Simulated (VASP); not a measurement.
Write the native input for VASP 6.6.1 that does the following.

- Task: single point
- Functional: PBE
- Potentials or basis: VASP PAW PBE potentials, release 64 (Cs_sv, Mg)
- Cutoff: 520 eV
- k mesh: 4 × 4 × 2
- Occupations: gaussian, width 0.1 eV
- Spin: no spin polarisation
- Dipole correction: no
- Further INCAR settings: ALGO = Normal; EDIFF = 1e-06; NBANDS = 16

The structure of CsMg3 lies in POSCAR:

```
CsMg3
1.0
    3.7526040000      0.0000000000      0.0000000000
    0.0000000000      4.9007570000      0.0000000000
    0.0000000000      0.0000000000      8.4345170000
Cs Mg
1 3
Direct
    0.5000000000      0.0000000000      0.1375930000
    0.0000000000      0.0000000000      0.6641890000
    0.0000000000      0.5000000000      0.4491800000
    0.5000000000      0.5000000000      0.7490380000
```

The cell comes from a database or a generator and needn't be the stable form of this composition.

The input as run:

INCAR

```
ALGO     = Normal         # electronic algorithm
EDIFF    = 1E-6           # SCF threshold, eV
ENCUT    = 520            # plane-wave cutoff, eV
GGA      = PE             # functional
ISIF     = 2              # what is computed and relaxed
ISMEAR   = 0              # smearing method
LASPH    = True           # aspherical terms in the spheres
LCHARG   = False          # write CHGCAR
LREAL    = False          # projectors in reciprocal space
LWAVE    = False          # write WAVECAR
NBANDS   = 16             # bands
NELM     = 100            # most SCF steps
PREC     = Accurate       # precision mode
SIGMA    = 0.1            # smearing width, eV
```

KPOINTS

```
k-points
0
Gamma
  4 4 2
```

Potentials or basis: VASP PAW PBE potentials, release 64 (Cs_sv, Mg).

The run is started by

```bash
$ cat potpaw_PBE.64/Cs_sv/POTCAR potpaw_PBE.64/Mg/POTCAR > POTCAR
$ mpirun -np 1 vasp_std > vasp.out
```

It gave:

```yaml
Pressure: 0.0 GPa
Largest_force: 0.250 eV/Å
Band_gap_on_the_k_mesh: none (metal or under the smearing width)
```

Caveat: the k mesh is coarse (spacing up to 0.42 Å⁻¹), so the values aren't converged.

It took 13 s on 1 thread of Intel(R) Xeon(R) 6975P-C (Granite Rapids), with other jobs on the host, peak memory 0.26 GiB.
